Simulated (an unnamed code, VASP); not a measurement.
## YPt3: VASP beside the unnamed code

Wanted: the spread between two codes on one cell, functional and k mesh.

Method: plane waves, with VASP 6.6.1 beside it; relaxation of cell and atoms at PBEsol, in the unnamed code.

### Step 1. The structure

It takes space group Pm-3m (No. 221, cubic). The conventional cell has a = 4.069 Å, b = 4.069 Å, c = 4.069 Å, α = 90.00°, β = 90.00°, γ = 90.00°. Y has 12 Pt at 2.88 Å nearest. Nearest to Pt lie 4 Y at 2.88 Å and 8 Pt at 2.88 Å. Farther neighbours are not listed.

### Step 2. VASP: relaxation of cell and atoms, PBEsol

The relaxed volume is the usual yardstick between codes: its relative difference is about their pressure difference at one cell divided by the bulk modulus.

Lines of VASP's logs that name or quote its potential files are left out.

INCAR reads:

```
SYSTEM = YPt3
PREC = Accurate
ENCUT = 520
EDIFF = 1E-06
NELM = 100
ISMEAR = -1
SIGMA = 0.05
LREAL = .FALSE.
ALGO = Normal
GGA = PS
NBANDS = 26
LORBIT = 11
LWAVE = .FALSE.
LCHARG = .FALSE.
KPAR = 2
IBRION = 2
NSW = 60
ISIF = 3
EDIFFG = -0.01
```

POSCAR reads:

```
YPt3
1.0
    4.0690000000      0.0000000000      0.0000000000
    0.0000000000      4.0690000000      0.0000000000
    0.0000000000      0.0000000000      4.0690000000
Y Pt
1 3
Direct
    0.0000000000      0.0000000000      0.0000000000
    0.0000000000      0.5000000000      0.5000000000
    0.5000000000      0.0000000000      0.5000000000
    0.5000000000      0.5000000000      0.0000000000
```

KPOINTS reads:

```
Automatic mesh
0
Gamma
7 7 7
0 0 0
```

PAW data sets: Y_sv and Pt (PBE family, release 64).

Run with:

```bash
$ mpirun -np 2 vasp_std
```

Numbers of over 12 decimals in the logs are rounded to 6 here.

The program printed:

```text
[banner, memory and clock lines left out]
running    2 mpi-ranks, on    1 nodes
 distrk:  each k-point on    1 cores,    2 groups
 distr:  one band on    1 cores,    1 groups

 POSCAR found type information on POSCAR Y Pt
 POSCAR found :  2 types and       4 ions
|                                                                             |
|               ----> ADVICE to this user running VASP <----                  |
|                                                                             |
|     You enforced a specific xc type in the INCAR file but a different       |
|     [... a line on the potential file left out ...]
|     I HOPE YOU KNOW WHAT YOU ARE DOING!                                     |
|                                                                             |

 LDA part: xc-table for (Slater+PW92), standard interpolation
 POSCAR, INCAR and KPOINTS ok, starting setup
 FFT: planning ... GRIDC
 FFT: planning ... GRID_SOFT
 FFT: planning ... GRID
 WAVECAR not read
 entering main loop
       N       E                     dE             d eps       ncg     rms          rms(c)
DAV:   1     0.237102751084E+03    0.23710E+03   -0.21154E+04  1040   0.153E+03
DAV:   2    -0.234212419554E+02   -0.26052E+03   -0.25371E+03  1220   0.341E+02
DAV:   3    -0.332948092037E+02   -0.98736E+01   -0.97338E+01  1382   0.554E+01
DAV:   4    -0.335149590998E+02   -0.22015E+00   -0.21975E+00  1316   0.755E+00
DAV:   5    -0.335223029996E+02   -0.73439E-02   -0.73407E-02  1316   0.111E+00    0.536E+01
DAV:   6    -0.319299306898E+02    0.15924E+01   -0.74263E+00  1210   0.154E+01    0.222E+01
DAV:   7    -0.317345848974E+02    0.19535E+00   -0.11283E+00  1094   0.571E+00    0.145E+01
DAV:   8    -0.316733823372E+02    0.61203E-01   -0.44388E-01  1208   0.408E+00    0.174E+00
DAV:   9    -0.316690403703E+02    0.43420E-02   -0.44312E-02  1128   0.136E+00    0.473E-01
DAV:  10    -0.316671268468E+02    0.19135E-02   -0.82834E-03  1168   0.493E-01    0.210E-01
DAV:  11    -0.316671471024E+02   -0.20256E-04   -0.66745E-04  1100   0.149E-01    0.191E-01
DAV:  12    -0.316671058986E+02    0.41204E-04   -0.21576E-04  1102   0.869E-02    0.341E-02
DAV:  13    -0.316671062754E+02   -0.37688E-06   -0.12823E-05  1150   0.224E-02    0.461E-02
DAV:  14    -0.316671052649E+02    0.10106E-05   -0.13969E-06   824   0.724E-03    0.420E-03
DAV:  15    -0.316671053980E+02   -0.13313E-06   -0.37650E-07   562   0.389E-03
   1 F= -.31667105E+02 E0= -.31649984E+02  d E =-.316671E+02
 curvature:   0.00 expect dE= 0.000E+00 dE for cont linesearch  0.000E+00
 trial: gam= 0.00000 g(F)=  0.000E+00 g(S)=  0.889E-02 ort = 0.000E+00 (trialstep = 0.100E+01)
 search vector abs. value=  0.889E-02
 bond charge predicted
       N       E                     dE             d eps       ncg     rms          rms(c)
DAV:   1    -0.318119539173E+02   -0.14485E+00   -0.25374E+00  1040   0.115E+01    0.474E+00
DAV:   2    -0.316904921731E+02    0.12146E+00   -0.84083E-01  1208   0.544E+00    0.226E+00
DAV:   3    -0.316649047716E+02    0.25587E-01   -0.71724E-02  1156   0.156E+00    0.553E-01
DAV:   4    -0.316618294315E+02    0.30753E-02   -0.42807E-02  1466   0.907E-01    0.799E-01
DAV:   5    -0.316618919070E+02   -0.62476E-04   -0.15714E-03  1200   0.191E-01    0.675E-01
DAV:   6    -0.316625879800E+02   -0.69607E-03   -0.38579E-04  1236   0.123E-01    0.311E-01
DAV:   7    -0.316627551178E+02   -0.16714E-03   -0.44475E-04  1352   0.119E-01    0.495E-02
DAV:   8    -0.316627443092E+02    0.10809E-04   -0.35530E-05  1224   0.399E-02    0.244E-02
DAV:   9    -0.316627507746E+02   -0.64654E-05   -0.75754E-06  1408   0.943E-03    0.195E-02
DAV:  10    -0.316627520161E+02   -0.12416E-05   -0.14995E-06   814   0.889E-03    0.481E-03
DAV:  11    -0.316627520614E+02   -0.45305E-07   -0.10012E-07   534   0.193E-03
   2 F= -.31662752E+02 E0= -.31646056E+02  d E =0.435334E-02
 trial-energy change:    0.004353  1 .order    0.004473   -0.008887    0.017832
 step:   0.3386(harm=  0.3326)  dis= 0.00000  next Energy=   -31.668615 (dE=-0.151E-02)
 bond charge predicted
       N       E                     dE             d eps       ncg     rms          rms(c)
DAV:   1    -0.317322583698E+02   -0.69506E-01   -0.11420E+00  1040   0.763E+00    0.286E+00
DAV:   2    -0.316809342676E+02    0.51324E-01   -0.41622E-01  1228   0.358E+00    0.156E+00
DAV:   3    -0.316696533596E+02    0.11281E-01   -0.33210E-02  1186   0.106E+00    0.436E-01
DAV:   4    -0.316680728905E+02    0.15805E-02   -0.15629E-02  1444   0.561E-01    0.455E-01
DAV:   5    -0.316683834222E+02   -0.31053E-03   -0.98127E-04  1164   0.191E-01    0.248E-01
DAV:   6    -0.316686094934E+02   -0.22607E-03   -0.78278E-04  1658   0.113E-01    0.646E-02
DAV:   7    -0.316686054612E+02    0.40322E-05   -0.27549E-05  1188   0.316E-02    0.309E-02
DAV:   8    -0.316686127388E+02   -0.72777E-05   -0.12724E-05  1500   0.176E-02    0.186E-02
DAV:   9    -0.316686122919E+02    0.44695E-06   -0.11655E-06   760   0.658E-03
   3 F= -.31668612E+02 E0= -.31651633E+02  d E =-.150689E-02
 curvature:  -0.17 expect dE=-0.863E-08 dE for cont linesearch -0.863E-08
 trial: gam=-0.00241 g(F)=  0.539E-65 g(S)=  0.519E-07 ort = 0.215E-04 (trialstep = 0.868E+00)
 search vector abs. value=  0.100E-09
 reached required accuracy - stopping structural energy minimisation
```

OUTCAR, selected parts (step 2):

```text
ion  position               nearest neighbor table
   1  0.000  0.000  0.000-   2 2.88   3 2.88   4 2.88   2 2.88   3 2.88   2 2.88   4 2.88   2 2.88
                             3 2.88   4 2.88   3 2.88   4 2.88
   2  0.000  0.500  0.500-   1 2.88   3 2.88   4 2.88   1 2.88   4 2.88   1 2.88   3 2.88   1 2.88
                             3 2.88   4 2.88   4 2.88   3 2.88
   3  0.500  0.000  0.500-   1 2.88   2 2.88   4 2.88   1 2.88   4 2.88   2 2.88   4 2.88   4 2.88
                             1 2.88   2 2.88   1 2.88   2 2.88
   4  0.500  0.500  0.000-   1 2.88   2 2.88   3 2.88   2 2.88   3 2.88   1 2.88   3 2.88   3 2.88
                             1 2.88   2 2.88   2 2.88   1 2.88

  LATTYP: Found a simple cubic cell.
 ALAT       =     4.0690000000

 Subroutine GETGRP returns: Found 48 space group operations
 (whereof 48 operations were pure point group operations)

The static configuration has the point symmetry O_h .

 Found     20 irreducible k-points:

   k-points           NKPTS =     20   k-points in BZ     NKDIM =     20   number of bands    NBANDS=     26

   dimension x,y,z NGX =    30 NGY =   30 NGZ =   30
   dimension x,y,z NGXF=    60 NGYF=   60 NGZF=   60

   ENCUT  =  520.0 eV  38.22 Ry    6.18 a.u.   7.57  7.57  7.57*2*pi/ulx,y,z

   NELECT =      41.0000    total number of electrons

 k-points in reciprocal lattice and weights: Automatic mesh
   0.00000000  0.00000000  0.00000000       0.003
   0.14285714  0.00000000  0.00000000       0.017
   0.28571429  0.00000000  0.00000000       0.017
   0.42857143  0.00000000  0.00000000       0.017
   0.14285714  0.14285714  0.00000000       0.035
   0.28571429  0.14285714  0.00000000       0.070
   0.42857143  0.14285714  0.00000000       0.070
   0.28571429  0.28571429  0.00000000       0.035
   0.42857143  0.28571429  0.00000000       0.070
[...]
0.42857143  0.42857143  0.28571429       0.070
   0.42857143  0.42857143  0.42857143       0.023

 average (electrostatic) potential at core
       1 -30.2740       2 -64.8127       3 -64.8127       4 -64.8127

 E-fermi :   8.6253

 k-point     1 :       0.0000    0.0000    0.0000
  band No.  band energies     occupation
    ...
     13       6.0334      2.00000
     14       6.0334      2.00000
     15       7.6844      2.00000
     16       7.6844      2.00000
     17       8.5753      1.46263
     18       9.0467      0.00044
     19       9.0467      0.00044
     20       9.0467      0.00044
     21      11.5280      0.00000
     22      11.5280      0.00000
    ...

 k-point     2 :       0.1429    0.0000    0.0000
  band No.  band energies     occupation
    ...
     15       7.5035      2.00000
     16       7.6962      2.00000
     17       8.3490      1.99207
     18       8.3490      1.99207
     19       8.3700      1.98795
     20       9.0474      0.00043
     21       9.9759      0.00000
     22      11.7997      0.00000
     23      11.7997      0.00000
     24      12.6684      0.00000
    ...

 k-point     3 :       0.2857    0.0000    0.0000
  band No.  band energies     occupation
    ...
     16       7.1820      2.00000
     17       7.1820      2.00000
     18       7.5622      2.00000
     19       7.9147      2.00000
     20       7.9333      2.00000
     21       9.0487      0.00042
     22      11.5446      0.00000
     23      11.5446      0.00000
     24      12.4289      0.00000
     25      13.4497      0.00000
    ...

  Total       -0.0011975     -0.0011975     -0.0011975      0.0000000      0.0000000      0.0000000
  in kB       -0.0286522     -0.0286522     -0.0286522      0.0000000      0.0000000      0.0000000
  external PRESSURE =      -0.0286522 kB  Pullay stress =       0.0000000 kB

  energy-cutoff  :      520.00
  volume of cell :       66.96
      direct lattice vectors                 reciprocal lattice vectors
     4.060764527  0.000000000  0.000000000     0.246259046 -0.000000000  0.000000000
     0.000000000  4.060764527 -0.000000000     0.000000000  0.246259046 -0.000000000
    -0.000000000  0.000000000  4.060764527    -0.000000000  0.000000000  0.246259046

 POSITION                                       TOTAL-FORCE (eV/Angst)
 -----------------------------------------------------------------------------------
      0.00000      0.00000      0.00000        -0.000000     -0.000000      0.000000
      0.00000      2.03038      2.03038         0.000000      0.000000      0.000000
      2.03038      0.00000      2.03038        -0.000000      0.000000      0.000000
      2.03038      2.03038      0.00000        -0.000000     -0.000000      0.000000
 -----------------------------------------------------------------------------------
    total drift:                                0.000000      0.000000     -0.000000

  FREE ENERGIE OF THE ION-ELECTRON SYSTEM (eV)
  ---------------------------------------------------
  free  energy   TOTEN  =       -31.6686122919 eV

  energy  without entropy=      -31.6346529197  energy(sigma->0) =      -31.65163261

 reached required accuracy - stopping structural energy minimisation

 total charge
# of ion       s       p       d       f       tot
--------------------------------------------------
    1        2.268   6.542   1.230   0.115  10.156
    2        0.684   0.521   8.092   0.000   9.297
    3        0.684   0.521   8.092   0.000   9.297
    4        0.684   0.521   8.092   0.000   9.297
--------------------------------------------------
tot          4.320   8.106  25.507   0.115  38.047

[... 3 further parts left out ...]
```

CONTCAR:

```
YPt3
   1.00000000000000
     4.0607645272552153    0.0000000000000000    0.0000000000000000
     0.0000000000000000    4.0607645272552153   -0.0000000000000000
    -0.0000000000000000    0.0000000000000000    4.0607645272552153
  Y               Pt
     1     3
Direct
     0.0000000000000000    0.0000000000000000    0.0000000000000000
     0.0000000000000000    0.5000000000000000    0.5000000000000000
     0.5000000000000000    0.0000000000000000    0.5000000000000000
     0.5000000000000000    0.5000000000000000    0.0000000000000000
```

This run has no spin polarisation. Its electron count is odd, so without a moment it is a metal by construction. The k-mesh is coarse for a metal. The PAW data sets were made with PBE, which is usual practice but a small mismatch for other functionals. The run keeps the 48 symmetry operations of its start, so it cannot find a distortion of lower symmetry.

(Part 1 of 2 ends here.)

[Lines on the potential files, build, host, timing and source positions are cut from VASP's logs without a mark.]

[Logs are printed without paths, hosts, clocks, repeated set-up lines and the standing remarks that a program may print on its own settings, such as how far it seeks lower states.]

[Hosts, paths, dates, database ids (printed as entryN), source tags and the programs' standing remarks are cut or masked in the printed files.]
